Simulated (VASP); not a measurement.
# Ir3Rh (Pm-3m) in VASP: relaxation of volume and atoms at fixed shape with r2SCAN

Aim: the relaxation of volume and atoms at fixed shape of Ir3Rh with r2SCAN.

All numbers are computed with VASP 6.6.1; they aren't measurements. Logs are shortened: lines on timing, memory, paths and dates and some standing lists are left out, and cuts for length are marked.

### 1 The cell of the first run

It takes space group Pm-3m (No. 221, cubic). Conventional cell: a = 3.840 Å, b = 3.840 Å, c = 3.840 Å, α = 90.00°, β = 90.00°, γ = 90.00°. Within 3.6 Å of Ir (site symmetry 4/mmm) lie 8 Ir at 2.72 Å and 4 Rh at 2.72 Å. Within 3.6 Å of Rh (site symmetry m-3m) lie 12 Ir at 2.72 Å.

### 2 Relaxation of volume and atoms at fixed shape, r2SCAN

The input, POSCAR:

```
Ir3Rh
1.0
    3.8403400000      0.0000000000      0.0000000000
    0.0000000000      3.8403400000      0.0000000000
    0.0000000000      0.0000000000      3.8403400000
Ir Rh
3 1
Direct
    0.5000000000      0.0000000000      0.5000000000
    0.0000000000      0.5000000000      0.5000000000
    0.5000000000      0.5000000000      0.0000000000
    0.0000000000      0.0000000000      0.0000000000
```

The input, INCAR.step1:

```
SYSTEM = Ir3Rh
ALGO = Normal
EDIFF = 1E-5
EDIFFG = -0.005
ENCUT = 550
GGA = PE
GGA_COMPAT = .False.
IBRION = 2
ISIF = 3
ISMEAR = 1
LASPH = .True.
LCHARG = .False.
LREAL = .False.
LWAVE = .True.
NELM = 120
NELMIN = 4
NSW = 100
PREC = Accurate
SIGMA = 0.1
```

The input, INCAR.step2:

```
SYSTEM = Ir3Rh
ALGO = Normal
EDIFF = 1E-7
EDIFFG = -0.03
ENCUT = 550
GGA_COMPAT = .False.
IBRION = 2
ISIF = 8
ISMEAR = 1
ISTART = 1
LASPH = .True.
LCHARG = .False.
LMIXTAU = .True.
LREAL = .False.
LWAVE = .False.
METAGGA = R2SCAN
NELM = 120
NELMIN = 4
NSW = 80
PREC = Accurate
SIGMA = 0.1
```

The input, KPOINTS:

```
k-points
0
Gamma
  5 5 5
  0 0 0
```

Potentials or basis: VASP PAW PBE potentials, release 64 (Ir, Rh_pv).

Launch:

```console
cat potpaw_PBE.64/Ir/POTCAR potpaw_PBE.64/Rh_pv/POTCAR > POTCAR
cp INCAR.step1 INCAR
mpirun -np 1 vasp_std > vasp.out
cp INCAR.step2 INCAR
mpirun -np 1 vasp_std > vasp.out
```

OUTCAR:

```text
SYSTEM = Ir3Rh
   EDIFF = 1E-7
   EDIFFG = -0.03
   ENCUT = 550
   IBRION = 2
   ISIF = 8
   ISMEAR = 1
   ISTART = 1
   LASPH = .True.
   LREAL = .False.
   METAGGA = R2SCAN
   NELM = 120
   NELMIN = 4
   NSW = 80
   PREC = Accurate

 ion  position               nearest neighbor table
   1  0.500  0.000  0.500-   2 2.72   3 2.72   4 2.72   3 2.72   4 2.72   2 2.72   3 2.72   3 2.72
                             2 2.72   4 2.72   4 2.72   2 2.72
   2  0.000  0.500  0.500-   1 2.72   3 2.72   4 2.72   3 2.72   4 2.72   1 2.72   4 2.72   4 2.72
                             1 2.72   3 2.72   3 2.72   1 2.72
   3  0.500  0.500  0.000-   1 2.72   2 2.72   4 2.72   1 2.72   2 2.72   1 2.72   4 2.72   1 2.72
                             2 2.72   4 2.72   2 2.72   4 2.72
   4  0.000  0.000  0.000-   1 2.72   2 2.72   3 2.72   1 2.72   2 2.72   2 2.72   3 2.72   2 2.72
                             1 2.72   3 2.72   1 2.72   3 2.72

  LATTYP: Found a simple cubic cell.
 ALAT       =     3.8403400000

  Lattice vectors:

 A1 = (   3.8403400000,   0.0000000000,   0.0000000000)
 A2 = (   0.0000000000,   3.8403400000,   0.0000000000)
 A3 = (   0.0000000000,   0.0000000000,   3.8403400000)

Analysis of symmetry for initial positions (statically):
=====================================================================
 Subroutine PRICEL returns:
 Original cell was already a primitive cell.

 Routine SETGRP: Setting up the symmetry group for a
 simple cubic supercell.

 Subroutine GETGRP returns: Found 48 space group operations
 (whereof 48 operations were pure point group operations)
 out of a pool of 48 trial point group operations.

The static configuration has the point symmetry O_h .

Analysis of symmetry for dynamics (positions and initial velocities):
=====================================================================
 Subroutine PRICEL returns:
 Original cell was already a primitive cell.

 Routine SETGRP: Setting up the symmetry group for a
 simple cubic supercell.

 Subroutine GETGRP returns: Found 48 space group operations
 (whereof 48 operations were pure point group operations)
 out of a pool of 48 trial point group operations.

The dynamic configuration has the point symmetry O_h .

 Subroutine INISYM returns: Found 48 space group operations
 (whereof 48 operations are pure point group operations),
 and found     1 'primitive' translations

----------------------------------------------------------------------------------------

                                     Primitive cell

  volume of cell :      56.6381

  direct lattice vectors                    reciprocal lattice vectors
     3.840340000  0.000000000  0.000000000     0.260393611  0.000000000  0.000000000
     0.000000000  3.840340000  0.000000000     0.000000000  0.260393611  0.000000000
     0.000000000  0.000000000  3.840340000     0.000000000  0.000000000  0.260393611

  length of vectors
     3.840340000  3.840340000  3.840340000     0.260393611  0.260393611  0.260393611

  position of ions in fractional coordinates (direct lattice)
     0.500000000  0.000000000  0.500000000
     0.000000000  0.500000000  0.500000000
     0.500000000  0.500000000  0.000000000
     0.000000000  0.000000000  0.000000000

  ion indices of the primitive-cell ions
   primitive index   ion index
                 1           1
                 2           2
                 3           3
                 4           4

----------------------------------------------------------------------------------------

 KPOINTS: k-points

Automatic generation of k-mesh.
 Grid dimensions read from file:
 generate k-points for:    5    5    5

 Generating k-lattice:

  Cartesian coordinates                     Fractional coordinates (reciprocal lattice)
     0.052078722  0.000000000  0.000000000     0.200000000  0.000000000  0.000000000
     0.000000000  0.052078722  0.000000000     0.000000000  0.200000000  0.000000000
     0.000000000  0.000000000  0.052078722     0.000000000  0.000000000  0.200000000

  Length of vectors
     0.052078722  0.052078722  0.052078722

  Shift w.r.t. Gamma in fractional coordinates (k-lattice)
     0.000000000  0.000000000  0.000000000

 Subroutine IBZKPT returns following result:
 ===========================================

 Found     10 irreducible k-points:

 Following reciprocal coordinates:
            Coordinates               Weight
  0.000000  0.000000  0.000000      1.000000
  0.200000  0.000000  0.000000      6.000000
  0.400000  0.000000  0.000000      6.000000
  0.200000  0.200000  0.000000     12.000000
  0.400000  0.200000  0.000000     24.000000
  0.400000  0.400000  0.000000     12.000000
  0.200000  0.200000  0.200000      8.000000
  0.400000  0.200000  0.200000     24.000000
  0.400000  0.400000  0.200000     24.000000
  0.400000  0.400000  0.400000      8.000000
   k-points           NKPTS =     10   k-points in BZ     NKDIM =     10   number of bands    NBANDS=     25
   number of dos      NEDOS =    301   number of ions     NIONS =      4
   total plane-waves  NPLWV =  27000
   dimension x,y,z NGX =    30 NGY =   30 NGZ =   30
   dimension x,y,z NGXF=    60 NGYF=   60 NGZF=   60
   ions per type =               3   1
   NGX,Y,Z   is equivalent  to a cutoff of  12.99, 12.99, 12.99 a.u.
   NGXF,Y,Z  is equivalent  to a cutoff of  25.97, 25.97, 25.97 a.u.
 SYSTEM =  Ir3Rh
   PREC   = accura    normal or accurate (medium, high low for compatibility)
   ISTART =      1    job   : 0-new  1-cont  2-samecut
   ICHARG =      0    charge: 1-file 2-atom 10-const
   ISPIN  =      1    spin polarized calculation?
   LNONCOLLINEAR =      F non collinear calculations
   LSORBIT =      F    spin-orbit coupling
   LASPH  =      T    aspherical Exc in radial PAW
   ENCUT  =  550.0 eV  40.42 Ry    6.36 a.u.   7.34  7.34  7.34*2*pi/ulx,y,z
   NELM   =    120;   NELMIN=  4; NELMDL=  0     # of ELM steps
   EDIFF  = 0.1E-06   stopping-criterion for ELM
   LREAL  =      F    real-space projection
   EDIFFG = -.3E-01   stopping-criterion for IOM
   NSW    =     80    number of steps for IOM
   IBRION =      2    ionic relax: 0-MD 1-quasi-New 2-CG
   NFREE  =      1    steps in history (QN), initial steepest desc. (CG)
   ISIF   =      8    stress and relaxation
   ISYM   =      2    0-nonsym 1-usesym 2-fastsym
   POTIM  = 0.5000    time-step for ionic-motion
   TEBEG  =    0.0;   TEEND  =   0.0 temperature during run
   PSTRESS=    0.0 pullay stress
   NELECT =      42.0000    total number of electrons
   NUPDOWN=      -1.0000    fix difference up-down
   EMIN   =  10.00;   EMAX   =-10.00  energy-range for DOS
   EFERMI =   0.00;   METHOD = LEGACY
   ISMEAR =     1;   SIGMA  =   0.10  broadening in eV -4-tet -1-fermi 0-gaus
   EFERMI_NEDOS =   21; number of points for ismear=-14 and -15
   IALGO  =     38    algorithm
   IMIX   =      4    mixing-type and parameters
     AMIX     =   0.40;   BMIX     =  1.00
     AMIX_MAG =   1.60;   BMIX_MAG =  1.00
  volume/ion in A,a.u.               =      14.16        95.55
  Fermi-wavevector in a.u.,A,eV,Ry     =   1.481795  2.800187 29.874553  2.195718
  Thomas-Fermi vector in A             =   2.595661
   LORBIT       =      0    0 simple, 1 ext, 2 COOP (PROOUT), +10 PAW based schemes
   METAGGA = R2SCAN    functional components
   LHFCALC =     F    Hartree Fock is set to
   AEXX    =    0.0000 exact exchange contribution
   IVDW    =     0    specifies the selected vdW correction
   LEPSILON=     F    determine dielectric tensor
   LRPA    =     F    only Hartree local field effects (RPA)
 conjugate gradient relaxation of ions
 non-spin polarized calculation
 Methfessel and Paxton  Order N= 1 SIGMA  =   0.10
  energy-cutoff  :      550.00
  volume of cell :       56.64
 maximum number of plane-waves:      1679
 NGX is ok and might be reduce to    30
   NGX = 15   NGY = 15   NGZ = 15

 number of electron      42.0000012 magnetization

 Free energy of the ion-electron system (eV)
  ---------------------------------------------------
  ext. energy  EPLUGINS =         0.00000000
  ---------------------------------------------------
  free energy    TOTEN  =      -181.33465331 eV

  energy without entropy =     -181.32566326  energy(sigma->0) =     -181.33165663

 E-fermi :  10.4743     XC(G=0): -15.2398

 val. band max:       10.4684815183   @ k =   0.4000   0.0000   0.0000
 cond. band min:      10.4999693265   @ k =   0.4000   0.4000   0.2000
 fundamental gap:      0.0314878082
 Fermi energy:        10.4742695720

 k-point     1 :       0.0000    0.0000    0.0000
  band No.  band energies     occupation
      1     -38.0960      2.00000
      2     -38.0960      2.00000
      3     -38.0960      2.00000
      4      -0.3133      2.00000
      5       2.6549      2.00000
      6       2.7687      2.00000
[... 17 lines left out ...]
     24      12.1647     -0.00000
     25      12.6051      0.00000

 k-point     2 :       0.2000    0.0000    0.0000
  band No.  band energies     occupation
      1     -38.1002      2.00000
      2     -38.0969      2.00000
      3     -38.0969      2.00000
      4       0.2764      2.00000
      5       2.9860      2.00000
      6       3.1104      2.00000
[... 17 lines left out ...]
     24      11.4896     -0.00000
     25      12.1665     -0.00000

 k-point     3 :       0.4000    0.0000    0.0000
  band No.  band energies     occupation
      1     -38.1070      2.00000
      2     -38.0984      2.00000
      3     -38.0984      2.00000
      4       1.7676      2.00000
      5       3.2619      2.00000
      6       3.9843      2.00000
[... 160 lines left out ...]
 k-point     9 :       0.4000    0.4000    0.2000
  band No.  band energies     occupation
      1     -38.1040      2.00000
      2     -38.1024      2.00000
      3     -38.1003      2.00000
      4       2.8289      2.00000
      5       3.4927      2.00000
      6       3.6857      2.00000
[... 17 lines left out ...]
     24      11.3266     -0.00000
     25      13.0010      0.00000

 k-point    10 :       0.4000    0.4000    0.4000
  band No.  band energies     occupation
      1     -38.1022      2.00000
      2     -38.1006      2.00000
      3     -38.1006      2.00000
      4       2.5094      2.00000
      5       2.8342      2.00000
      6       2.8342      2.00000
[... 17 lines left out ...]
     24      11.5598     -0.00000
     25      12.5605      0.00000

------------------------ aborting loop because EDIFF is reached ----------------------------------------

  FORCE on cell =-STRESS in cart. coord.  units (eV):
  Direction    XX          YY          ZZ          XY          YZ          ZX
  --------------------------------------------------------------------------------------
  -------------------------------------------------------------------------------------
  Total        0.0072247      0.0072247      0.0072247      0.0000000      0.0000000     -0.0000000
  in kB        0.2043717      0.2043717      0.2043717      0.0000000      0.0000000     -0.0000000
  external PRESSURE =       0.2043717 kB  Pullay stress =       0.0000000 kB

 VOLUME and BASIS-vectors are now :
 -----------------------------------------------------------------------------
  energy-cutoff  :      550.00
  volume of cell :       56.64
      direct lattice vectors                 reciprocal lattice vectors
     3.840340000  0.000000000  0.000000000     0.260393611  0.000000000  0.000000000
     0.000000000  3.840340000  0.000000000     0.000000000  0.260393611  0.000000000
     0.000000000  0.000000000  3.840340000     0.000000000  0.000000000  0.260393611

 POSITION                                       TOTAL-FORCE (eV/Angst)
 -----------------------------------------------------------------------------------
      1.92017      0.00000      1.92017         0.000000      0.000000      0.000000
      0.00000      1.92017      1.92017         0.000000      0.000000      0.000000
      1.92017      1.92017      0.00000         0.000000      0.000000      0.000000
      0.00000      0.00000      0.00000         0.000000      0.000000      0.000000
 -----------------------------------------------------------------------------------
    total drift:                                0.000000      0.000000     -0.000000

  FREE ENERGIE OF THE ION-ELECTRON SYSTEM (eV)
  ---------------------------------------------------
  free  energy   TOTEN  =      -181.3346533093 eV

  energy  without entropy=     -181.3256632628  energy(sigma->0) =     -181.33165663

 reached required accuracy - stopping structural energy minimisation
```

Wall time 2.2 min (1 thread of Intel Xeon 8481C, shared host); peak memory 0.18 GiB.

What came out:

| Item | Value |
| --- | --- |
| Free energy | -181.3347 eV |
| Pressure after relaxing | 0.0 GPa |
| Band gap on the k mesh | zero (bands 21 and 22 overlap by 1.90 eV) |

Final structure:
```xyz
4
Lattice="3.8403 0.0000 0.0000 0.0000 3.8403 0.0000 0.0000 0.0000 3.8403" Properties=species:S:1:pos:R:3 pbc="T T T"
Ir    1.9202    0.0000    1.9202
Ir    0.0000    1.9202    1.9202
Ir    1.9202    1.9202    0.0000
Rh    0.0000    0.0000    0.0000
```

Caveat: the relaxation stopped at its first step, so nothing moved; the PAW data sets were made with another functional, which shifts forces and pressure a little; spin-orbit coupling is left out, which moves the levels of the heavy elements.

The gap in the log of VASP goes by the Fermi energy; the results here count the filled bands.